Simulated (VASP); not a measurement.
# MgScAlO4 (R3m) in VASP: a series of runs

The runs below take MgScAlO4 through single point, with PBEsol.

All numbers are computed with VASP 6.6.1; they aren't measurements. Logs are shortened: lines on timing, memory, paths and dates and some standing lists are left out, and cuts for length are marked.

**1. The cell of the first run**

The structure is trigonal, space group R3m (No. 160). Conventional cell: a = 3.177 Å, b = 3.177 Å, c = 24.263 Å, α = 90.00°, β = 90.00°, γ = 120.00°. Within 2.5 Å of Mg (site symmetry 3m) lie 5 O at 1.91 to 2.34 Å. Within 2.9 Å of Sc (site symmetry 3m) lie 7 O at 2.09 to 2.83 Å. Al (site symmetry 3m) has 5 O at 1.82 to 1.84 Å within 2.4 Å. Within 2.4 Å of O (site symmetry 3m) lie 3 Al at 1.83 Å and 1 Mg at 2.34 Å. Within 2.4 Å of O (site symmetry 3m) lie 1 Al at 1.84 Å and 3 Mg at 1.91 Å. O (site symmetry 3m) has 1 Mg at 1.92 Å and 3 Sc at 2.09 Å within 2.5 Å. Within 2.4 Å of O (site symmetry 3m) lie 1 Al at 1.82 Å and 3 Sc at 2.09 Å.

**2. Single point, PBEsol (10.10 Å³/atom)**

The input, INCAR:

```
PREC = Accurate
ENCUT = 520
EDIFF = 1E-6
ISMEAR = 0
SIGMA = 0.02
LREAL = F
LASPH = T
NELM = 100
ALGO = Normal
ISIF = 2
LWAVE = F
LCHARG = F
GGA = PS
NBANDS = 29
```

The input, KPOINTS:

```
regular mesh
0
Gamma
  12 12 12
```

The input, POSCAR:

```
MgScAlO4
1.0
    1.5885949869      0.9171757433      8.0875310443
   -1.5885949869      0.9171757433      8.0875310443
    0.0000000000     -1.8343514866      8.0875310443
Mg Sc Al O
1 1 1 4
Direct
    0.7827011601      0.7827011601      0.7827011601
    0.9959024772      0.9959024772      0.9959024772
    0.2131349692      0.2131349692      0.2131349692
    0.8790968085      0.8790968085      0.8790968085
    0.1373034905      0.1373034905      0.1373034905
    0.7034729030      0.7034729030      0.7034729030
    0.2880848514      0.2880848514      0.2880848514
```

Potentials or basis: VASP PAW PBE potentials, release 64 (Mg, Sc_sv, Al, O).

The run is started by

```
$ cat potpaw_PBE.64/Mg/POTCAR potpaw_PBE.64/Sc_sv/POTCAR potpaw_PBE.64/Al/POTCAR potpaw_PBE.64/O/POTCAR > POTCAR
$ mpirun -np 1 vasp_std > vasp.out
```

OUTCAR:

```text
PREC = Accurate
   ENCUT = 520
   EDIFF = 1E-6
   ISMEAR = 0
   LREAL = F
   LASPH = T
   NELM = 100
   ISIF = 2
   GGA = PS

 ion  position               nearest neighbor table
   1  0.783  0.783  0.783-   5 1.91   5 1.91   5 1.91   6 1.92   4 2.34   3 2.99   3 2.99   3 2.99
                             2 3.44   2 3.44   2 3.44
   2  0.996  0.996  0.996-   6 2.09   6 2.09   6 2.09   7 2.09   7 2.09   7 2.09   3 3.36   3 3.36
                             3 3.36   1 3.44   1 3.44   1 3.44
   3  0.213  0.213  0.213-   7 1.82   4 1.83   4 1.83   4 1.83   5 1.84   1 2.99   1 2.99   1 2.99
                             2 3.36   2 3.36   2 3.36
   4  0.879  0.879  0.879-   3 1.83   3 1.83   3 1.83   1 2.34
   5  0.137  0.137  0.137-   3 1.84   1 1.91   1 1.91   1 1.91
   6  0.703  0.703  0.703-   1 1.92   2 2.09   2 2.09   2 2.09
   7  0.288  0.288  0.288-   3 1.82   2 2.09   2 2.09   2 2.09

  LATTYP: Found a trigonal (rhomboedric) cell.
 ALAT       =     8.2929490393
 COS(alpha) =     0.9266097482

  Lattice vectors:

 A1 = (   1.5885949869,   0.9171757433,   8.0875310443)
 A2 = (  -1.5885949869,   0.9171757433,   8.0875310443)
 A3 = (   0.0000000000,  -1.8343514866,   8.0875310443)

Analysis of symmetry for initial positions (statically):
=====================================================================
 Subroutine PRICEL returns:
 Original cell was already a primitive cell.

 Routine SETGRP: Setting up the symmetry group for a
 trigonal (rhombohedral) supercell.

 Subroutine GETGRP returns: Found  6 space group operations
 (whereof  6 operations were pure point group operations)
 out of a pool of 12 trial point group operations.

The static configuration has the point symmetry C_3v.

Analysis of symmetry for dynamics (positions and initial velocities):
=====================================================================
 Subroutine PRICEL returns:
 Original cell was already a primitive cell.

 Routine SETGRP: Setting up the symmetry group for a
 trigonal (rhombohedral) supercell.

 Subroutine GETGRP returns: Found  6 space group operations
 (whereof  6 operations were pure point group operations)
 out of a pool of 12 trial point group operations.

The dynamic configuration has the point symmetry C_3v.

 Subroutine INISYM returns: Found  6 space group operations
 (whereof  6 operations are pure point group operations),
 and found     1 'primitive' translations

----------------------------------------------------------------------------------------

                                     Primitive cell

  volume of cell :      70.7022

  direct lattice vectors                    reciprocal lattice vectors
     1.588594987  0.917175743  8.087531044     0.314743534  0.181717264  0.041215710
    -1.588594987  0.917175743  8.087531044    -0.314743534  0.181717264  0.041215710
     0.000000000 -1.834351487  8.087531044     0.000000000 -0.363434528  0.041215710

  length of vectors
     8.292949039  8.292949039  8.292949039     0.365764119  0.365764119  0.365764119

  position of ions in fractional coordinates (direct lattice)
     0.782701160  0.782701160  0.782701160
     0.995902477  0.995902477  0.995902477
     0.213134969  0.213134969  0.213134969
     0.879096809  0.879096809  0.879096809
     0.137303491  0.137303491  0.137303491
     0.703472903  0.703472903  0.703472903
     0.288084851  0.288084851  0.288084851

  ion indices of the primitive-cell ions
   primitive index   ion index
                 1           1
                 2           2
                 3           3
                 4           4
                 5           5
                 6           6
                 7           7

----------------------------------------------------------------------------------------

 KPOINTS: regular mesh

Automatic generation of k-mesh.
 Grid dimensions read from file:
 generate k-points for:   12   12   12

 Generating k-lattice:

  Cartesian coordinates                     Fractional coordinates (reciprocal lattice)
     0.026228628  0.015143105  0.003434642     0.083333333  0.000000000  0.000000000
    -0.026228628  0.015143105  0.003434642     0.000000000  0.083333333  0.000000000
     0.000000000 -0.030286211  0.003434642     0.000000000  0.000000000  0.083333333

  Length of vectors
     0.030480343  0.030480343  0.030480343

  Shift w.r.t. Gamma in fractional coordinates (k-lattice)
     0.000000000  0.000000000  0.000000000

 Subroutine IBZKPT returns following result:
 ===========================================

 Found    189 irreducible k-points:

 Following reciprocal coordinates:
            Coordinates               Weight
  0.000000  0.000000  0.000000      1.000000
  0.083333 -0.000000  0.000000      6.000000
  0.166667  0.000000  0.000000      6.000000
  0.250000 -0.000000  0.000000      6.000000
  0.333333 -0.000000  0.000000      6.000000
  0.416667  0.000000  0.000000      6.000000
[... 16 lines left out ...]
  0.500000  0.166667  0.000000     12.000000
 -0.416667  0.166667 -0.000000     12.000000
 [... further k-points ...]
   k-points           NKPTS =    189   k-points in BZ     NKDIM =    189   number of bands    NBANDS=     29
   number of dos      NEDOS =    301   number of ions     NIONS =      7
   total plane-waves  NPLWV = 262144
   dimension x,y,z NGX =    64 NGY =   64 NGZ =   64
   dimension x,y,z NGXF=   128 NGYF=  128 NGZF=  128
   ions per type =               1   1   1   4
   NGX,Y,Z   is equivalent  to a cutoff of  12.83, 12.83, 12.83 a.u.
   NGXF,Y,Z  is equivalent  to a cutoff of  25.66, 25.66, 25.66 a.u.
 SYSTEM =  unknown system
   PREC   = accura    normal or accurate (medium, high low for compatibility)
   ISTART =      0    job   : 0-new  1-cont  2-samecut
   ICHARG =      2    charge: 1-file 2-atom 10-const
   ISPIN  =      1    spin polarized calculation?
   LNONCOLLINEAR =      F non collinear calculations
   LSORBIT =      F    spin-orbit coupling
   LASPH  =      T    aspherical Exc in radial PAW
   ENCUT  =  520.0 eV  38.22 Ry    6.18 a.u.  15.42 15.42 15.42*2*pi/ulx,y,z
   NELM   =    100;   NELMIN=  2; NELMDL= -5     # of ELM steps
   EDIFF  = 0.1E-05   stopping-criterion for ELM
   LREAL  =      F    real-space projection
   EDIFFG = 0.1E-04   stopping-criterion for IOM
   NSW    =      0    number of steps for IOM
   IBRION =     -1    ionic relax: 0-MD 1-quasi-New 2-CG
   NFREE  =      0    steps in history (QN), initial steepest desc. (CG)
   ISIF   =      2    stress and relaxation
   ISYM   =      2    0-nonsym 1-usesym 2-fastsym
   POTIM  = 0.5000    time-step for ionic-motion
   TEBEG  =    0.0;   TEEND  =   0.0 temperature during run
   PSTRESS=    0.0 pullay stress
   NELECT =      40.0000    total number of electrons
   NUPDOWN=      -1.0000    fix difference up-down
   EMIN   =  10.00;   EMAX   =-10.00  energy-range for DOS
   EFERMI =   0.00;   METHOD = LEGACY
   ISMEAR =     0;   SIGMA  =   0.02  broadening in eV -4-tet -1-fermi 0-gaus
   EFERMI_NEDOS =   21; number of points for ismear=-14 and -15
   IALGO  =     38    algorithm
   IMIX   =      4    mixing-type and parameters
     AMIX     =   0.40;   BMIX     =  1.00
     AMIX_MAG =   1.60;   BMIX_MAG =  1.00
  volume/ion in A,a.u.               =      10.10        68.16
  Fermi-wavevector in a.u.,A,eV,Ry     =   1.353995  2.558680 24.943607  1.833303
  Thomas-Fermi vector in A             =   2.481204
   LORBIT       =      0    0 simple, 1 ext, 2 COOP (PROOUT), +10 PAW based schemes
   GGA     = PS    functional components
   LHFCALC =     F    Hartree Fock is set to
   AEXX    =    0.0000 exact exchange contribution
   IVDW    =     0    specifies the selected vdW correction
   LEPSILON=     F    determine dielectric tensor
   LRPA    =     F    only Hartree local field effects (RPA)
 non-spin polarized calculation
 Gauss-broadening in eV      SIGMA  =   0.02
  energy-cutoff  :      520.00
  volume of cell :       70.70
 maximum number of plane-waves:      1919
 NGX is ok and might be reduce to    64
   NGX = 31   NGY = 31   NGZ = 31

 number of electron      39.9999998 magnetization

 Free energy of the ion-electron system (eV)
  ---------------------------------------------------
  ext. energy  EPLUGINS =         0.00000000
  ---------------------------------------------------
  free energy    TOTEN  =       -55.18974619 eV

  energy without entropy =      -55.18974619  energy(sigma->0) =      -55.18974619

 E-fermi :   3.7370     XC(G=0): -11.2926

 val. band max:        3.6457175242   @ k =  -0.1667   0.4167   0.0833
 cond. band min:       8.3135542208   @ k =   0.0000   0.0000   0.0000
 fundamental gap:      4.6678366966
 Fermi energy:         3.7369920506

 k-point     1 :       0.0000    0.0000    0.0000
  band No.  band energies     occupation
      1     -42.9726      2.00000
      2     -21.9496      2.00000
      3     -21.4853      2.00000
      4     -21.4853      2.00000
      5     -14.8894      2.00000
      6     -13.0742      2.00000
[... 21 lines left out ...]
     28      12.9475      0.00000
     29      13.8508      0.00000

 k-point     2 :       0.0833   -0.0000    0.0000
  band No.  band energies     occupation
      1     -42.9675      2.00000
      2     -21.9359      2.00000
      3     -21.5404      2.00000
      4     -21.4939      2.00000
      5     -14.8318      2.00000
      6     -13.0118      2.00000
[... 21 lines left out ...]
     28      13.0850      0.00000
     29      14.1771      0.00000

 k-point     3 :       0.1667    0.0000    0.0000
  band No.  band energies     occupation
      1     -42.9534      2.00000
      2     -21.8994      2.00000
      3     -21.6854      2.00000
      4     -21.5173      2.00000
      5     -14.6696      2.00000
      6     -12.8589      2.00000
[... 638 lines left out ...]
      5     -13.8546      2.00000
      6     -12.5359      2.00000
[... 21 lines left out ...]
     28      14.3993      0.00000
     29      15.1030      0.00000

 k-point    24 :      -0.4167    0.1667   -0.0000
  band No.  band energies     occupation
      1     -42.8908      2.00000
      2     -22.1657      2.00000
      3     -21.7421      2.00000
      4     -21.7218      2.00000
      5     -13.7697      2.00000
      6     -12.5788      2.00000
[... 21 lines left out ...]
     28      14.3090      0.00000
     29      15.2025      0.00000

 [... further k-points ...]

------------------------ aborting loop because EDIFF is reached ----------------------------------------

  FORCE on cell =-STRESS in cart. coord.  units (eV):
  Direction    XX          YY          ZZ          XY          YZ          ZX
  --------------------------------------------------------------------------------------
  -------------------------------------------------------------------------------------
  Total        5.6349876      5.6349876      5.5820594      0.0000000     -0.0000000      0.0000000
  in kB      127.6940283    127.6940283    126.4946268      0.0000000     -0.0000000      0.0000000
  external PRESSURE =     127.2942278 kB  Pullay stress =       0.0000000 kB

 VOLUME and BASIS-vectors are now :
 -----------------------------------------------------------------------------
  energy-cutoff  :      520.00
  volume of cell :       70.70
      direct lattice vectors                 reciprocal lattice vectors
     1.588594987  0.917175743  8.087531044     0.314743534  0.181717264  0.041215710
    -1.588594987  0.917175743  8.087531044    -0.314743534  0.181717264  0.041215710
     0.000000000 -1.834351487  8.087531044     0.000000000 -0.363434528  0.041215710

 POSITION                                       TOTAL-FORCE (eV/Angst)
 -----------------------------------------------------------------------------------
      0.00000      0.00000     18.99036         0.000000      0.000000     -0.003863
      0.00000      0.00000     24.16318         0.000000      0.000000      0.005192
      0.00000      0.00000      5.17121         0.000000      0.000000      0.004906
      0.00000      0.00000     21.32917         0.000000     -0.000000     -0.012348
      0.00000      0.00000      3.33134         0.000000     -0.000000     -0.013834
      0.00000      0.00000     17.06808         0.000000     -0.000000      0.086003
      0.00000      0.00000      6.98969         0.000000     -0.000000     -0.066056
 -----------------------------------------------------------------------------------
    total drift:                               -0.000000     -0.000000      0.000630

  FREE ENERGIE OF THE ION-ELECTRON SYSTEM (eV)
  ---------------------------------------------------
  free  energy   TOTEN  =       -55.1897461868 eV

  energy  without entropy=      -55.1897461868  energy(sigma->0) =      -55.18974619
```

Wall time 23 min (1 thread of Intel Xeon Platinum 8375C at 2.90GHz (Ice Lake), shared host); peak memory 0.81 GiB.

Results:

```
Free energy            : -55.1897 eV
Pressure               : 12.7 GPa
Largest force          : 0.086 eV/Å
Band gap on the k mesh : 4.67 eV (least direct gap 4.68 eV)
```

Forces in eV/Å, atoms in the order of the input:
```
Mg   0.000  0.000 -0.004
Sc   0.000  0.000  0.005
Al   0.000  0.000  0.005
O    0.000  0.000 -0.012
O    0.000  0.000 -0.014
O    0.000  0.000  0.086
O    0.000  0.000 -0.066
```

Stress tensor (GPa, compression positive):
```
12.77  0.00  0.00
 0.00 12.77  0.00
 0.00  0.00 12.65
```

Caveat: the pressure is far from zero, so the cell isn’t at rest at this level; the potentials were made for another functional, which shifts forces and pressure. A k mesh can miss the band edges.

**3. Single point, PBEsol (10.42 Å³/atom)**

This run uses another cell than the first one, of 10.42 Å³/atom.

The input, INCAR:

```
SYSTEM = MgScAlO4
PREC = Accurate
ENCUT = 520
EDIFF = 1E-6
ISMEAR = 0
SIGMA = 0.02
LREAL = .False.
LASPH = .True.
NELM = 100
ALGO = Normal
ISIF = 2
LWAVE = .False.
LCHARG = .False.
GGA = PS
NBANDS = 29
```

The input, KPOINTS:

```
regular mesh
0
Gamma
  12 12 12
  0 0 0
```

The input, POSCAR:

```
MgScAlO4
1.0
    1.6042520627      0.9262153602      8.1835361290
   -1.6042520627      0.9262153602      8.1835361290
    0.0000000000     -1.8524307205      8.1835361290
Mg Sc Al O
1 1 1 4
Direct
    0.7826067846      0.7826067846      0.7826067846
    0.9955829453      0.9955829453      0.9955829453
    0.2132491808      0.2132491808      0.2132491808
    0.8792996715      0.8792996715      0.8792996715
    0.1377322552      0.1377322552      0.1377322552
    0.7031762540      0.7031762540      0.7031762540
    0.2880495685      0.2880495685      0.2880495685
```

Potentials or basis: VASP PAW PBE potentials, release 64 (Mg, Sc_sv, Al, O).

The run is started by

```
$ cat potpaw_PBE.64/Mg/POTCAR potpaw_PBE.64/Sc_sv/POTCAR potpaw_PBE.64/Al/POTCAR potpaw_PBE.64/O/POTCAR > POTCAR
$ mpirun -np 1 vasp_std > vasp.out
```

It took 27 min on 1 thread of Intel Xeon Platinum 8375C at 2.90GHz (Ice Lake), shared host; peak memory 0.82 GiB.

The run converged. Its results:

```yaml
Free_energy: -55.3233 eV
Pressure: 6.1 GPa
Largest_force: 0.077 eV/Å
Band_gap_on_the_k_mesh: 4.46 eV (least direct gap 4.49 eV)
```

Forces on the atoms (eV/Å):
```
Mg   0.000  0.000  0.001
Sc   0.000  0.000  0.014
Al   0.000  0.000  0.010
O    0.000  0.000 -0.013
O    0.000  0.000 -0.022
O    0.000  0.000  0.077
O    0.000  0.000 -0.066
```

Stress tensor (GPa, compression positive):
```
6.10 0.00 0.00
0.00 6.10 0.00
0.00 0.00 6.02
```

Levels at points of the mesh, in eV from the valence-band top:
| k point | band 16 | band 17 | band 18 | band 19 | band 20 | band 21 | band 22 | band 23 | band 24 | band 25 |
| --- | --- | --- | --- | --- | --- | --- | --- | --- | --- | --- |
| (0.00, 0.00, 0.00) | -0.98 | -0.98 | -0.25 | -0.25 | -0.03 | 4.46 | 5.07 | 5.07 | 5.75 | 7.26 |
| (0.50, 0.00, 0.00) | -1.61 | -1.33 | -1.12 | -0.73 | -0.29 | 4.64 | 5.80 | 6.27 | 7.06 | 7.86 |
| (0.50, 0.50, 0.00) | -1.53 | -1.02 | -0.98 | -0.93 | -0.53 | 4.65 | 5.86 | 6.27 | 7.03 | 7.87 |
| (0.50, 0.50, 0.50) | -0.96 | -0.96 | -0.66 | -0.26 | -0.26 | 4.97 | 5.07 | 5.07 | 5.75 | 6.43 |

Caveat: the pressure is far from zero, so the cell isn’t at rest at this level; the potentials were made for another functional, which shifts forces and pressure. A k mesh can miss the band edges.
